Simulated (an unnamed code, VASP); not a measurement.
# Cross-check of F (Fluorine) between VASP and the unnamed code, part 2 of 2

Aim: how closely do two programs agree when they are given the same cell, functional and k mesh? Of the first pair: The structure shown is the start of the unnamed-code relaxation below; VASP solves that cell, so the two are compared at the walk's first step.

VASP 6.6.1 and the unnamed code.

So far. Step 3 (VASP: single point, PBEsol, start cell, pair 1): The run ends at a pressure of 11.37 GPa, with forces up to 4.1 eV/Å. Step 6 (VASP: single point, PBEsol, cell relaxed in part, pair …): The run ends at a pressure of 1.88 GPa, with forces up to 0.42 eV/Å.

## (7) Side by side

What differs besides the data sets and the points named for the pairs above, as far as they apply: the cutoff is 420 eV in the unnamed code and 600 eV in VASP; the unnamed code's pressure holds a Pulay correction, VASP's none. Total energies have different zeros and are not compared.

The two programs side by side:

| quantity | unnamed code | VASP | difference |
| --- | --- | --- | --- |
| pressure (GPa) | 1.34 | 1.88 | -0.54 |
| gap on the k mesh (eV) | 2.627 | 2.553 | +0.074 |

Forces (eV/Å; atoms numbered as in POSCAR):

| atom | unnamed code x, y, z | VASP x, y, z |
| --- | --- | --- |
| F1 | 0.000, 0.000, 0.000 | 0.169, 0.000, 0.376 |
| F2 | 0.000, 0.000, 0.000 | -0.169, 0.000, -0.376 |
| F3 | 0.000, 0.000, 0.000 | -0.121, 0.000, 0.401 |
| F4 | 0.000, 0.000, 0.000 | 0.121, 0.000, -0.401 |

The forces differ by 240 meV/Å r.m.s., where the r.m.s. force is 0.000 eV/Å in the unnamed code and 0.240 eV/Å in VASP: the atoms lie near their places of rest in the unnamed code, so a percentage would say little (all taken over all components). A gap on the mesh is an upper bound, since the band edges may lie between its points.

## (8) the unnamed code: relaxation, PBEsol

This run makes the geometry at which the two programs are then compared. The cell compared in this pair holds 57.80 Å³, against 54.59 Å³ for the pair before.

The structure compared here is the end of the unnamed-code relaxation.

input.yaml reads:

```yaml
crystal:
  lattice:
    - [2.6550958077, -1.5834025908, 0.0]
    - [2.6550958077, 1.5834025908, 0.0]
    - [-1.4830032806, 0.0, 6.8743008317]
  atoms:
    - { symbol: F, position: [0.0628561078, 0.0628561078, 0.0942131964] }
    - { symbol: F, position: [0.9371438922, 0.9371438922, 0.9057868036] }
    - { symbol: F, position: [0.499712342, 0.499712342, 0.5961091839] }
    - { symbol: F, position: [0.500287658, 0.500287658, 0.4038908161] }
kpoints:
  mp_grid: { grid: [10, 10, 4] }
hamiltonian:
  xc: pbesol
scf:
  occupations: { method: gaussian, width: 0.02 }
output:
  forces: true
  stress: true
  eigenvalues: true
relax:
  adjacent_minimum: "off"
  f_tol: 0.001
  max_steps: 60
  cell: { stress_tol: 0.02, fix: [volume] }
```

The run is started by

```sh
dft run input.yaml --threads 4 --pin off --max-ram 8192MiB --backend cpu --events-out ev --progress --plain --runs-dir out
```

Numbers of over 12 decimals in the logs are rounded to 6 here.

Log:

```text
[...]
Crystal: 4 atoms, lattice volume = 57.800 Å³
Basis set: ecut = 420 eV, 1111 PW (Γ), exchange–correlation on 48×48×96 points (8 copies of the dense FFT grid, shifted against one another)
Bands: 18, of which v1, the nominal top of the filled ones, is band 14 counted from 1 (13 counted from 0)
Symmetry: 4 space group operations
[...]
k-points: 117 of 400
[...]
--- Relaxed structure (38 steps of the walk, 36 accepted, 12 SCFs on fresh bases) ---
[...]
cell:  # Å, volume = 57.8003 Å³
    - [2.745303, -1.566228, -0.159595]
    - [2.745303, 1.566228, -0.159595]
    - [-1.946596, 0, 6.834487]
  atoms:
    - { symbol: F, position: [0.086869, 0.086869, 0.097807] }
    - { symbol: F, position: [0.913131, 0.913131, 0.902193] }
    - { symbol: F, position: [0.497475, 0.497475, 0.597921] }
    - { symbol: F, position: [0.502525, 0.502525, 0.402079] }
[key lines of the parts left out:]
SCF converged after 6 iterations
Free energy (F): -3190.601528 eV
Fermi energy:    -1.389945 eV
P = ⅓ Tr σ = 0.8679 GPa (8.679 kbar)
```

Wall time 74 s (4 threads of Arm Neoverse V1, shared host); peak memory 0.41 GiB.

## (9) VASP: single point, PBEsol, cell relaxed in part, pair 3

The same cell, functional, mesh and smearing now go to VASP, with its own data sets.

INCAR reads:

```
SYSTEM = F
PREC = Accurate
ENCUT = 600
EDIFF = 1E-06
NELM = 120
ISMEAR = 0
SIGMA = 0.02
LREAL = .FALSE.
ALGO = Normal
GGA = PS
NBANDS = 20
LORBIT = 11
LWAVE = .FALSE.
LCHARG = .FALSE.
ISIF = 2
LASPH = .TRUE.
GGA_COMPAT = .FALSE.
EFERMI = MIDGAP
KPAR = 2
```

POSCAR reads:

```
F
1.0
    2.7453030919     -1.5662278708     -0.1595953102
    2.7453030919      1.5662278708     -0.1595953102
   -1.9465962960      0.0000000000      6.8344873893
F
4
Direct
    0.0868686397      0.0868686397      0.0978074227
    0.9131313603      0.9131313603      0.9021925773
    0.4974753760      0.4974753760      0.5979206130
    0.5025246240      0.5025246240      0.4020793870
```

KPOINTS reads:

```
Automatic mesh
0
Gamma
10 10 4
0 0 0
```

Potentials, in the order of the species: F (PBE family, release 64).

The run is started by

```sh
mpirun -np 2 vasp_std
```

Log:

```text
[... set-up lines as in an earlier step ...]
 entering main loop
       N       E                     dE             d eps       ncg     rms          rms(c)
DAV:   1     0.191662218505E+03    0.19166E+03   -0.17482E+04  4688   0.148E+03
DAV:   2    -0.739271601064E+00   -0.19240E+03   -0.18690E+03  6592   0.326E+02
DAV:   3    -0.945867207769E+01   -0.87194E+01   -0.86775E+01  5264   0.681E+01
DAV:   4    -0.951400070335E+01   -0.55329E-01   -0.55319E-01  5076   0.621E+00
[...]
DAV:  10    -0.777578699355E+01   -0.67965E-04   -0.22884E-04  5340   0.137E-01    0.252E-02
DAV:  11    -0.777579043889E+01   -0.34453E-05   -0.24472E-05  5392   0.576E-02    0.571E-03
DAV:  12    -0.777579046793E+01   -0.29048E-07   -0.45027E-06  5284   0.218E-02
   1 F= -.77757905E+01 E0= -.77757905E+01  d E =0.000000E+00
```

From OUTCAR (step 9):

```text
  Total        0.2754622      0.1329406      1.0849639      0.0000000      0.0000000      0.0428294
  in kB        7.6355886      3.6850059     30.0743187      0.0000000      0.0000000      1.1871950
  external PRESSURE =      13.7983044 kB  Pullay stress =       0.0000000 kB

 POSITION                                       TOTAL-FORCE (eV/Angst)
 -----------------------------------------------------------------------------------
      0.28657      0.00000      0.64074         0.168753      0.000000      0.376200
      3.25744      0.00000      5.87456        -0.168753      0.000000     -0.376200
      1.56753      0.00000      3.92769        -0.119639      0.000000      0.398924
      1.97648      0.00000      2.58761         0.119639      0.000000     -0.398924
 -----------------------------------------------------------------------------------
    total drift:                                0.000000     -0.000000      0.000000

  FREE ENERGIE OF THE ION-ELECTRON SYSTEM (eV)
  ---------------------------------------------------
  free  energy   TOTEN  =        -7.7757904679 eV

  energy  without entropy=       -7.7757904679  energy(sigma->0) =       -7.77579047

[... 1 part as in an earlier step ...]

[... 2 further parts left out ...]
[key lines of the parts left out:]
E-fermi :  -3.1707
```

The run ends at a pressure of 1.38 GPa, with forces up to 0.42 eV/Å.

## (10) Differences

Both answers:

| quantity | unnamed code | VASP | difference |
| --- | --- | --- | --- |
| pressure (GPa) | 0.87 | 1.38 | -0.51 |
| gap on the k mesh (eV) | 2.718 | 2.644 | +0.074 |

Forces (eV/Å; atoms numbered as in POSCAR):

| atom | unnamed code x, y, z | VASP x, y, z |
| --- | --- | --- |
| F1 | 0.000, 0.000, 0.000 | 0.169, 0.000, 0.376 |
| F2 | 0.000, 0.000, 0.000 | -0.169, 0.000, -0.376 |
| F3 | 0.000, 0.000, 0.000 | -0.120, 0.000, 0.399 |
| F4 | 0.000, 0.000, 0.000 | 0.120, 0.000, -0.399 |

The forces differ by 239 meV/Å r.m.s., where the r.m.s. force is 0.000 eV/Å in the unnamed code and 0.239 eV/Å in VASP: the atoms lie near their places of rest in the unnamed code, so a percentage would say little (all taken over all components). A gap on the mesh is an upper bound, since the band edges may lie between its points.

## (11) Results

| Property | Result |
| --- | --- |
| r.m.s. force difference (single point, PBEsol, start cell, pair 1) | 16 % of the r.m.s. force |
| r.m.s. force difference (single point, PBEsol, cell relaxed in part, pair 2) | 100 % of the r.m.s. force |
| difference in pressure (single point, PBEsol, cell relaxed in part, pair 2) | -0.54 GPa |
| difference in gap on the k mesh (single point, PBEsol, cell relaxed in part, pair 2) | 0.074 eV |
| r.m.s. force difference (single point, PBEsol, cell relaxed in part, pair 3) | 100 % of the r.m.s. force |
| difference in pressure (single point, PBEsol, cell relaxed in part, pair 3) | -0.51 GPa |
| difference in gap on the k mesh (single point, PBEsol, cell relaxed in part, pair 3) | 0.074 eV |

What this shows: The r.m.s. force difference is 100 % of the r.m.s. force (single point, PBEsol, cell relaxed in part, pair 3), beyond the 3 % picked in this series as the mark of a large difference. What causes the difference of the single point, PBEsol, start cell, pair 1 pair stays open here. What causes the difference of the single point, PBEsol, cell relaxed in part, pair 2 pair stays open here. What causes the difference of the single point, PBEsol, cell relaxed in part, pair 3 pair stays open here. 1 further pair of this series is not shown here. Such differences can come from data sets, numerical settings and the points named under the comparisons, not from the functional's error against experiment.

[Lines on the potential files, build, host, timing and source positions are cut from VASP's logs without a mark.]

[Logs are printed without paths, hosts, clocks, repeated set-up lines and the standing remarks that a program may print on its own settings, such as how far it seeks lower states.]

[Hosts, paths, dates, database ids (printed as entryN), source tags and the programs' standing remarks are cut or masked in the printed files.]

[VASP runs that did not converge can be left out without a line of their own.]
